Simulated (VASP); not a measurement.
# NiS: U from linear response

What U does NiS call for? The start is a cell from a database of measured crystal structures.

Program: VASP 6.6.1. Level of theory: PBEsol, spin-polarised from an antiferromagnetic start; plane waves and PAW (Ni, Ni, S), in the first sound run; inputs show where later runs differ. Results are calculated unless marked as measured.

Most raw output is cut from this account.

The database entry behind the starting cell differs from later determinations by our own check (about 0.4 % short), so it need not match the best structure at ambient conditions.

**1. Starting point**

It takes space group P6_3/mmc (No. 194, hexagonal). The conventional cell has a = 3.425 Å, b = 3.425 Å, c = 5.340 Å, α = 90.00°, β = 90.00°, γ = 120.00°. Nearest to Ni lie 6 S at 2.39 Å and 2 Ni at 2.67 Å. Nearest to S lie 6 Ni at 2.39 Å. Farther neighbours and most contacts between anions are not listed.

**2. Ground state**

The shifted atom is typed as a species of its own, and density and orbitals are saved as the common start.

Contents of INCAR:

```
SYSTEM = NiS
PREC = Accurate
ENCUT = 350
EDIFF = 1E-06
NELM = 150
ISMEAR = 0
SIGMA = 0.05
LREAL = .FALSE.
ALGO = Normal
GGA = PS
NBANDS = 24
ISPIN = 2
MAGMOM = 1 -1 0 0
LMAXMIX = 4
LORBIT = 11
LWAVE = .TRUE.
LCHARG = .TRUE.
KPAR = 2
AMIX = 0.2
BMIX = 1E-04
AMIX_MAG = 0.8
BMIX_MAG = 1E-04
```

Contents of POSCAR:

```
NiS
1.0
    3.4250000000      0.0000000000      0.0000000000
   -1.7125000000      2.9661370080      0.0000000000
    0.0000000000      0.0000000000      5.3400000000
Ni Ni S
1 1 2
Direct
    0.0000000000      0.0000000000      0.5000000000
    0.0000000000      0.0000000000      0.0000000000
    0.6666666667      0.3333333333      0.7500000000
    0.3333333333      0.6666666667      0.2500000000
```

Contents of KPOINTS:

```
Automatic mesh
0
Gamma
5 5 3
0 0 0
```

The projector-augmented-wave data sets are Ni, Ni and S (PBE family, release 64).

Command:

```
$ mpirun -np 2 vasp_std
```

The job ended after 7.2 s (2 MPI ranks of Intel Xeon 6975P-C (Granite Rapids), shared host; peak memory 0.32 GiB; 13 s of CPU time).

The k-mesh is coarse for a metal. LASPH is off, so gradient terms of the non-spherical density inside the spheres are left out; for open d or f shells this can shift gaps and moments. The PAW data sets were made with PBE, which is usual practice but a small mismatch for other functionals.

This step gave:

* electronic cycles: 18
* electrons: 32
* free energy (TOTEN): -22.42 eV
* energy at zero smearing: -22.41 eV
* Fermi energy: 8.532 eV
* metallic: yes

Spin moment in the PAW sphere by atom:

| atom | spin moment in the PAW sphere (μB) |
| --- | --- |
| Ni1 | 0.0100 |
| Ni2 | 0.0000 |
| S3 | 0.0010 |
| S4 | 0.0010 |

The total moment is the log's last value; OUTCAR's line is one cycle older.

**3. Shifted potential, frozen density, alpha -0.2**

This step: PBEsol, with a shift of one shell's potential, spin-polarised from an antiferromagnetic start; plane waves and PAW (Ni, Ni, S) (VASP 6.6.1).

With the density held, the shell's charge shows the bare response.

Changes to INCAR since step 2:

```diff
@@ -15,4 +15,4 @@
 LORBIT = 11
-LWAVE = .TRUE.
-LCHARG = .TRUE.
+LWAVE = .FALSE.
+LCHARG = .FALSE.
 KPAR = 2
@@ -22 +22,7 @@
 BMIX_MAG = 1E-04
+LDAU = .TRUE.
+LDAUTYPE = 3
+LDAUL = 2 -1 -1
+LDAUU = -0.2 0 0
+LDAUJ = -0.2 0 0
+ICHARG = 11
```

POSCAR is that of step 2.

KPOINTS is that of step 2.

The WAVECAR or CHGCAR of an earlier step is read.

Command:

```
$ mpirun -np 2 vasp_std
```

Wall time 2.6 s (2 MPI ranks); peak memory 0.31 GiB; 4.2 s of CPU time.

Numbers from this step:

```
electronic cycles       : 4
free energy (TOTEN)     : -20.75 eV
energy at zero smearing : -20.74 eV
Fermi energy            : 8.596 eV
```

Energy at zero smearing: -20.74097 eV.

**4. Shifted potential, relaxed density, alpha -0.2**

With self-consistency the other electrons screen the shift.

Changes to INCAR since step 3:

```diff
@@ -27,2 +27 @@
 LDAUJ = -0.2 0 0
-ICHARG = 11
```

POSCAR is that of step 3.

KPOINTS is that of step 3.

Command:

```
$ mpirun -np 2 vasp_std
```

It took 7.6 s on 2 MPI ranks; peak memory 0.31 GiB; 14 s of CPU time.

Numbers from this step:

| Quantity | Value |
| --- | --- |
| electronic cycles | 11 |
| free energy (TOTEN) | -20.73 eV |
| energy at zero smearing | -20.73 eV |
| Fermi energy | 8.563 eV |

Energy at zero smearing: -20.72944 eV.

The run ends at a pressure of -8.10 GPa, with forces up to 0.0069 eV/Å.

**5. Shifted potential, frozen density, alpha -0.1**

Changes to INCAR since step 4:

```diff
@@ -25,3 +25,4 @@
 LDAUL = 2 -1 -1
-LDAUU = -0.2 0 0
-LDAUJ = -0.2 0 0
+LDAUU = -0.1 0 0
+LDAUJ = -0.1 0 0
+ICHARG = 11
```

POSCAR is that of step 4.

KPOINTS is that of step 4.

The run starts from files that an earlier step left in the folder.

Command:

```
$ mpirun -np 2 vasp_std
```

The job ended after 2.6 s (2 MPI ranks; peak memory 0.31 GiB; 4 s of CPU time).

Numbers from this step:

```yaml
electronic_cycles: 3
free_energy_toten: -21.58 eV
energy_at_zero_smearing: -21.57 eV
fermi_energy: 8.564 eV
```

Energy at zero smearing: -21.57308 eV.

**6. Shifted potential, relaxed density, alpha -0.1**

Changes to INCAR since step 5:

```diff
@@ -27,2 +27 @@
 LDAUJ = -0.1 0 0
-ICHARG = 11
```

POSCAR is that of step 5.

KPOINTS is that of step 5.

Command:

```
$ mpirun -np 2 vasp_std
```

It took 4.6 s on 2 MPI ranks; peak memory 0.32 GiB; 8.1 s of CPU time.

Numbers from this step:

- electronic cycles: 10
- Fermi energy: 8.548 eV

Energy at zero smearing: -21.57020 eV.

The run ends at a pressure of -8.32 GPa, with forces up to 0.0037 eV/Å.

**7. Shifted potential, frozen density, alpha 0.1**

Changes to INCAR since step 6:

```diff
@@ -25,3 +25,4 @@
 LDAUL = 2 -1 -1
-LDAUU = -0.1 0 0
-LDAUJ = -0.1 0 0
+LDAUU = 0.1 0 0
+LDAUJ = 0.1 0 0
+ICHARG = 11
```

POSCAR is that of step 6.

KPOINTS is that of step 6.

The run starts from files that an earlier step left in the folder.

Command:

```
$ mpirun -np 2 vasp_std
```

The job ended after 2.2 s (2 MPI ranks; peak memory 0.3 GiB; 3.3 s of CPU time).

Energy at zero smearing: -23.25864 eV.

**8. Shifted potential, relaxed density, alpha 0.1**

Changes to INCAR since step 7:

```diff
@@ -27,2 +27 @@
 LDAUJ = 0.1 0 0
-ICHARG = 11
```

POSCAR is that of step 7.

KPOINTS is that of step 7.

Command:

```
$ mpirun -np 2 vasp_std
```

Elapsed: 4.2 s, on 2 MPI ranks; peak memory 0.31 GiB; 7.1 s of CPU time.

Energy at zero smearing: -23.25586 eV.

The run ends at a pressure of -8.68 GPa, with forces up to 0.0036 eV/Å.

**9. Shifted potential, frozen density, alpha 0.2**

Changes to INCAR since step 8:

```diff
@@ -25,3 +25,4 @@
 LDAUL = 2 -1 -1
-LDAUU = 0.1 0 0
-LDAUJ = 0.1 0 0
+LDAUU = 0.2 0 0
+LDAUJ = 0.2 0 0
+ICHARG = 11
```

POSCAR is that of step 8.

KPOINTS is that of step 8.

The WAVECAR or CHGCAR of an earlier step is read.

Command:

```
$ mpirun -np 2 vasp_std
```

Run time: 2.2 s. Hardware: 2 MPI ranks; peak memory 0.31 GiB; 3.3 s of CPU time.

Energy at zero smearing: -24.11169 eV.

**10. Shifted potential, relaxed density, alpha 0.2**

Changes to INCAR since step 9:

```diff
@@ -27,2 +27 @@
 LDAUJ = 0.2 0 0
-ICHARG = 11
```

POSCAR is that of step 9.

KPOINTS is that of step 9.

Command:

```
$ mpirun -np 2 vasp_std
```

It took 4.6 s on 2 MPI ranks; peak memory 0.32 GiB; 8 s of CPU time.

Energy at zero smearing: -24.10077 eV.

The run ends at a pressure of -8.87 GPa, with forces up to 0.0067 eV/Å.

**11. Summary**

This step: linear-response U, PBEsol; plane waves and PAW (VASP 6.6.1).

This step runs nothing: it gathers the runs above.

Numbers from this step:

- bare response: 0.6860 e/eV
- screened response: 0.1350 e/eV
- U from linear response: 5.950 eV

Electrons in the shell of the shifted atom against potential shift:

| potential shift (eV) | frozen density (e) | relaxed density (e) |
| --- | --- | --- |
| -0.200 | 8.26 | 8.38 |
| -0.100 | 8.33 | 8.39 |
| 0.000 | 8.40 | 8.40 |
| 0.100 | 8.47 | 8.41 |
| 0.200 | 8.53 | 8.43 |

**12. Outcome**

```json
{
 "U from linear response": "5.95 eV",
 "bare response": "0.686 e/eV",
 "screened response": "0.135 e/eV"
}
```

What this shows: Linear response gives U = 5.9 eV for the d shell of Ni. U = 1/χ − 1/χ₀, with χ the screened and χ₀ the bare slope of the shell's charge; in this program a positive shift raises the charge. The charges are printed to three decimals, which adds noise to both slopes. The value belongs to this projector sphere, magnetic state and cell; a small cell changes it, since the images are shifted too. The bare response exceeds the screened one, as it must for a positive U.

[Lines on the potential files, build, host, timing and source positions are cut from VASP's logs without a mark.]

[Logs are printed without paths, hosts, clocks, repeated set-up lines and the standing remarks that a program may print on its own settings, such as how far it seeks lower states.]

[Hosts, paths, dates, database ids (printed as entryN), source tags and the programs' standing remarks are cut or masked in the printed files.]

[Runs that stopped without an error message from VASP are left out.]

[In band tables of VASP the shares of atoms and orbitals are scaled to a sum of 1 inside the atoms' spheres.]
